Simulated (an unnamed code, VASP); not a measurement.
# MoSe2 in two plane-wave programs

Wanted: the spread between two codes on one cell, functional and k mesh. Of the first pair: The cell is taken from a series of runs on this material, whose earlier steps may have relaxed, scaled, displaced or heated it; both programs get it as it stands.

Main program and level: unnamed code; plane waves, with VASP 6.6.1 beside it; LDA.

### 1. The structure

It takes space group P6_3/mmc (No. 194, hexagonal). Conventional cell: a = 3.248 Å, b = 3.248 Å, c = 12.742 Å, α = 90.00°, β = 90.00°, γ = 120.00°. Nearest to Se lie 3 Mo at 2.50 Å. Mo has 6 Se at 2.50 Å nearest. Farther neighbours and most contacts between anions are not listed.

As a file:

```cif
data_structure
_symmetry_space_group_name_H-M 'P 1'
_symmetry_Int_Tables_number 1
_cell_length_a 3.2482
_cell_length_b 3.2482
_cell_length_c 12.7422
_cell_angle_alpha 90.000
_cell_angle_beta 90.000
_cell_angle_gamma 120.000
_cell_volume 116.43
loop_
_atom_site_label
_atom_site_type_symbol
_atom_site_fract_x
_atom_site_fract_y
_atom_site_fract_z
_atom_site_occupancy
Se1 Se 0.33333 0.66667 0.61994 1
Se2 Se 0.66667 0.33333 0.11994 1
Se3 Se 0.33333 0.66667 0.88006 1
Se4 Se 0.66667 0.33333 0.38006 1
Mo5 Mo 0.33333 0.66667 0.25000 1
Mo6 Mo 0.66667 0.33333 0.75000 1
```

### 2. VASP: relaxation of cell and atoms, LDA

The relaxed volume is the usual yardstick between codes: in a stiff, nearly cubic crystal its relative difference is about their pressure difference at one cell divided by the bulk modulus.

Lines of VASP's logs that name or quote its potential files are left out.

The input, INCAR:

```
SYSTEM = MoSe2
PREC = Accurate
ENCUT = 500
EDIFF = 1E-07
NELM = 120
ISMEAR = 0
SIGMA = 0.01
LREAL = .FALSE.
ALGO = Normal
GGA = CA
NBANDS = 32
LASPH = .TRUE.
LORBIT = 11
LWAVE = .FALSE.
LCHARG = .FALSE.
ISIF = 3
IBRION = 2
NSW = 80
EDIFFG = -0.005
GGA_COMPAT = .FALSE.
NELMIN = 4
EFERMI = MIDGAP
KPAR = 2
```

The input, POSCAR:

```
MoSe2
1.0
    3.2481580000      0.0000000000      0.0000000000
   -1.6240790000      2.8129870000      0.0000000000
    0.0000000000      0.0000000000     12.7421830000
Se Mo
4 2
Direct
    0.3333333926      0.6666667852      0.6199374157
    0.6666666074      0.3333332148      0.1199373765
    0.3333333926      0.6666667852      0.8800627020
    0.6666666074      0.3333332148      0.3800626627
    0.3333333926      0.6666667852      0.2500000196
    0.6666666074      0.3333332148      0.7500000589
```

The input, KPOINTS:

```
Automatic mesh
0
Gamma
12 12 3
0 0 0
```

Potentials, in the order of the species: Se and Mo_sv (LDA family, release 64).

On the command line:

```sh
mpirun -np 2 vasp_std
```

Numbers of over 12 decimals in the logs are rounded to 6 here.

Output:

```text
[banner, memory and clock lines left out]
running    2 mpi-ranks, on    1 nodes
 distrk:  each k-point on    1 cores,    2 groups
 distr:  one band on    1 cores,    1 groups

 POSCAR found type information on POSCAR SeMo
 POSCAR found :  2 types and       6 ions
 LDA part: xc-table for (Slater(with rela. corr.)+CA(PZ))
 , standard interpolation
 POSCAR, INCAR and KPOINTS ok, starting setup
 FFT: planning ... GRIDC
 FFT: planning ... GRID_SOFT
 FFT: planning ... GRID
 WAVECAR not read
 entering main loop
       N       E                     dE             d eps       ncg     rms          rms(c)
DAV:   1     0.454817789384E+03    0.45482E+03   -0.28275E+04  2744   0.148E+03
DAV:   2    -0.198522598101E+02   -0.47467E+03   -0.46309E+03  2928   0.389E+02
DAV:   3    -0.467452566398E+02   -0.26893E+02   -0.26587E+02  3112   0.781E+01
DAV:   4    -0.472668861513E+02   -0.52163E+00   -0.51968E+00  2920   0.107E+01
DAV:   5    -0.472765454041E+02   -0.96593E-02   -0.96564E-02  3040   0.134E+00    0.276E+01
DAV:   6    -0.459300562218E+02    0.13465E+01   -0.12397E+01  2776   0.205E+01    0.748E+00
DAV:   7    -0.456049809700E+02    0.32508E+00   -0.75571E+00  2704   0.141E+01    0.722E+00
DAV:   8    -0.452710466409E+02    0.33393E+00   -0.12227E+00  2928   0.633E+00    0.173E+00
DAV:   9    -0.452731294642E+02   -0.20828E-02   -0.11218E-01  3120   0.158E+00    0.837E-01
DAV:  10    -0.452684337767E+02    0.46957E-02   -0.23313E-02  3016   0.953E-01    0.981E-02
DAV:  11    -0.452685050936E+02   -0.71317E-04   -0.91068E-04  3088   0.163E-01    0.409E-02
DAV:  12    -0.452684956714E+02    0.94222E-05   -0.55047E-05  3000   0.401E-02    0.238E-02
DAV:  13    -0.452684939073E+02    0.17641E-05   -0.39170E-05  3144   0.339E-02    0.143E-02
DAV:  14    -0.452684932723E+02    0.63503E-06   -0.46438E-06  3064   0.132E-02    0.112E-03
DAV:  15    -0.452684933106E+02   -0.38301E-07   -0.21615E-07  2376   0.201E-03
   1 F= -.45268493E+02 E0= -.45268493E+02  d E =-.452685E+02
[...]
2 F= -.45265377E+02 E0= -.45265377E+02  d E =0.311616E-02
[...]
3 F= -.45269425E+02 E0= -.45269425E+02  d E =-.931992E-03
 curvature:  -0.16 expect dE=-0.273E-05 dE for cont linesearch -0.196E-08
 ZBRENT: interpolating
 opt :   0.3177  next Energy=   -45.269425 (dE=-0.932E-03)
 bond charge predicted
       N       E                     dE             d eps       ncg     rms          rms(c)
DAV:   1    -0.452694275737E+02   -0.22706E-05   -0.61130E-05  2528   0.620E-02    0.177E-02
DAV:   2    -0.452694259434E+02    0.16304E-05   -0.17742E-05  2736   0.276E-02    0.528E-03
DAV:   3    -0.452694252481E+02    0.69529E-06   -0.49793E-06  2696   0.107E-02    0.288E-03
DAV:   4    -0.452694251356E+02    0.11247E-06   -0.56603E-07  2368   0.480E-03    0.745E-04
DAV:   5    -0.452694251356E+02   -0.16371E-10   -0.59810E-08  1504   0.155E-03
   4 F= -.45269425E+02 E0= -.45269425E+02  d E =-.931825E-03
 curvature:  -0.16 expect dE=-0.284E-05 dE for cont linesearch -0.141E-06
 trial: gam=-0.00925 g(F)=  0.747E-06 g(S)=  0.168E-04 ort = 0.707E-04 (trialstep = 0.864E+00)
 search vector abs. value=  0.167E-04
 reached required accuracy - stopping structural energy minimisation
```

Parts of OUTCAR (step 2):

```text
ion  position               nearest neighbor table
   1  0.333  0.667  0.620-   6 2.50   6 2.50   6 2.50
   2  0.667  0.333  0.120-   5 2.50   5 2.50   5 2.50
   3  0.333  0.667  0.880-   6 2.50   6 2.50   6 2.50
   4  0.667  0.333  0.380-   5 2.50   5 2.50   5 2.50
   5  0.333  0.667  0.250-   4 2.50   2 2.50   4 2.50   4 2.50   2 2.50   2 2.50
   6  0.667  0.333  0.750-   3 2.50   1 2.50   3 2.50   3 2.50   1 2.50   1 2.50

  LATTYP: Found a hexagonal cell.
 ALAT       =     3.2481580000
 C/A-ratio  =     3.9228950685

 Subroutine GETGRP returns: Found 24 space group operations
 (whereof 12 operations were pure point group operations)

The static configuration has the point symmetry D_3d.
 The point group associated with its full space group is D_6h.

 Found     38 irreducible k-points:

   k-points           NKPTS =     38   k-points in BZ     NKDIM =     38   number of bands    NBANDS=     32

   dimension x,y,z NGX =    24 NGY =   24 NGZ =   96
   dimension x,y,z NGXF=    48 NGYF=   48 NGZF=  192

   ENCUT  =  500.0 eV  36.75 Ry    6.06 a.u.   5.92  5.92 23.23*2*pi/ulx,y,z

   NELECT =      52.0000    total number of electrons

 k-points in reciprocal lattice and weights: Automatic mesh
   0.00000000  0.00000000  0.00000000       0.002
   0.08333333  0.00000000  0.00000000       0.014
   0.16666667  0.00000000  0.00000000       0.014
   0.25000000  0.00000000  0.00000000       0.014
   0.33333333  0.00000000  0.00000000       0.014
   0.41666667  0.00000000  0.00000000       0.014
   0.50000000  0.00000000  0.00000000       0.007
   0.08333333  0.08333333  0.00000000       0.014
   0.16666667  0.08333333  0.00000000       0.028
[...]
0.33333333  0.25000000  0.33333333       0.056
   0.33333333  0.33333333  0.33333333       0.009

 average (electrostatic) potential at core
       1 -57.6976       2 -57.6977       3 -57.6977       4 -57.6976       5 -75.0159
       6 -75.0158

 E-fermi :   7.2480

 k-point     1 :       0.0000    0.0000    0.0000
  band No.  band energies     occupation
    ...
     22       5.3538      2.00000
     23       5.3538      2.00000
     24       5.6063      2.00000
     25       6.1283      2.00000
     26       6.8711      2.00000
     27       9.4202      0.00000
     28       9.4202      0.00000
     29       9.4987      0.00000
     30       9.4987      0.00000
     31       9.6017      0.00000
    ...

 k-point     2 :       0.0833    0.0000    0.0000
  band No.  band energies     occupation
    ...
     22       5.1912      2.00000
     23       5.3496      2.00000
     24       5.6375      2.00000
     25       6.3045      2.00000
     26       6.7009      2.00000
     27       9.1947      0.00000
     28       9.2110      0.00000
     29       9.2850      0.00000
     30       9.3920      0.00000
     31       9.4273      0.00000
    ...

 k-point     3 :       0.1667    0.0000    0.0000
  band No.  band energies     occupation
    ...
     22       4.8052      2.00000
     23       5.1811      2.00000
     24       5.6630      2.00000
     25       6.1112      2.00000
     26       6.1926      2.00000
     27       8.4518      0.00000
     28       8.8231      0.00000
     29       9.0419      0.00000
     30       9.0458      0.00000
     31       9.2246      0.00000
    ...

  Total        0.0253683      0.0253683     -0.0282636      0.0000000      0.0000000      0.0000000
  in kB        0.3479576      0.3479576     -0.3876708      0.0000000      0.0000000      0.0000000
  external PRESSURE =       0.1027481 kB  Pullay stress =       0.0000000 kB

  energy-cutoff  :      500.00
  volume of cell :      116.81
      direct lattice vectors                 reciprocal lattice vectors
     3.251360198  0.000000000  0.000000000     0.307563585  0.177571941 -0.000000000
    -1.625680099  2.815760184  0.000000000     0.000000000  0.355143881 -0.000000000
     0.000000000  0.000000000 12.758933609     0.000000000  0.000000000  0.078376456

 POSITION                                       TOTAL-FORCE (eV/Angst)
 -----------------------------------------------------------------------------------
     -0.00000      1.87717      7.90851         0.000000     -0.000000     -0.001967
      1.62568      0.93859      1.52904        -0.000000      0.000000     -0.001967
     -0.00000      1.87717     11.22989         0.000000     -0.000000      0.001967
      1.62568      0.93859      4.85043        -0.000000      0.000000      0.001967
     -0.00000      1.87717      3.18973        -0.000000      0.000000     -0.000000
      1.62568      0.93859      9.56920         0.000000     -0.000000     -0.000000
 -----------------------------------------------------------------------------------
    total drift:                               -0.000000     -0.000713     -0.000198

  FREE ENERGIE OF THE ION-ELECTRON SYSTEM (eV)
  ---------------------------------------------------
  free  energy   TOTEN  =       -45.2694251356 eV

  energy  without entropy=      -45.2694251356  energy(sigma->0) =      -45.26942514

 reached required accuracy - stopping structural energy minimisation

 total charge
# of ion       s       p       d       tot
------------------------------------------
    1        1.483   2.339   0.069   3.892
    2        1.483   2.339   0.069   3.892
    3        1.483   2.339   0.069   3.892
    4        1.483   2.339   0.069   3.892
    5        2.284   6.197   4.011  12.492
    6        2.284   6.197   4.011  12.492
--------------------------------------------------
tot         10.502  21.751   8.301  40.553

[... 3 further parts left out ...]
```

CONTCAR:

```
MoSe2
   1.00000000000000
     3.2513601978682671    0.0000000000000000    0.0000000000000000
    -1.6256800989341336    2.8157601836859283    0.0000000000000000
     0.0000000000000000    0.0000000000000000   12.7589336092393708
  Se              Mo
     4     2
Direct
     0.3333333925999966    0.6666667852000003    0.6198409368127009
     0.6666666074000034    0.3333332147999997    0.1198408976126976
     0.3333333925999966    0.6666667852000003    0.8801591808873035
     0.6666666074000034    0.3333332147999997    0.3801591415872985
     0.3333333925999966    0.6666667852000003    0.2500000196000016
     0.6666666074000034    0.3333332147999997    0.7500000588999995
```

[end of part 1 of 3]

[Lines on the potential files, build, host, timing and source positions are cut from VASP's logs without a mark.]

[Logs are printed without paths, hosts, clocks, repeated set-up lines and the standing remarks that a program may print on its own settings, such as how far it seeks lower states.]

[Hosts, paths, dates, database ids (printed as entryN), source tags and the programs' standing remarks are cut or masked in the printed files.]

[VASP runs that did not converge can be left out without a line of their own.]
